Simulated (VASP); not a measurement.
# TbHg: equation of state with PBE

The system is TbHg.

```
Hg Tb
1.0
     3.67800    0.00000    0.00000
     0.00000    3.67800    0.00000
     0.00000    0.00000    3.67800
Hg Tb
1 1
Direct
  0.00000 0.00000 0.00000
  0.50000 0.50000 0.50000
```

```yaml
Program: VASP 6.6.1
Task: equation of state
Functional: PBE
Potentials_or_basis: VASP PAW PBE potentials, release 64 (Hg, Tb)
Cutoff: 520 eV
k_mesh: 7 × 7 × 7
Occupations: fermi-dirac, width 0.05 eV
Spin: collinear spin, ferromagnetic start
Starting_moments: "[0.0, 6.0] μB"
Further_INCAR_settings: ALGO = Normal; EDIFF = 1e-07; NBANDS = 26
```

```
Equilibrium volume : 27.00 Å³/atom (rough: see the caveat)
Bulk modulus       : 52 GPa (rough)
```

Energy against volume, from the lowest point:
```
volume (Å³/atom)  energy (meV/atom)
          23.385              99.65
          23.882              70.55
          24.380              47.17
          24.877              28.89
          25.375              15.23
          25.873               5.75
          26.370               0.00
```

All runs of the series together: 11 min on 1 thread of AMD EPYC 9R45 (Zen 5), with other jobs on the host.

Caveat: the magnetic or orbital state may not be the lowest; the minimum lies near or beyond the end of the volumes run; without U or exact exchange the f levels are misplaced, which can shift volumes. Spin-orbit coupling is left out, which matters for the levels of Hg, Tb.
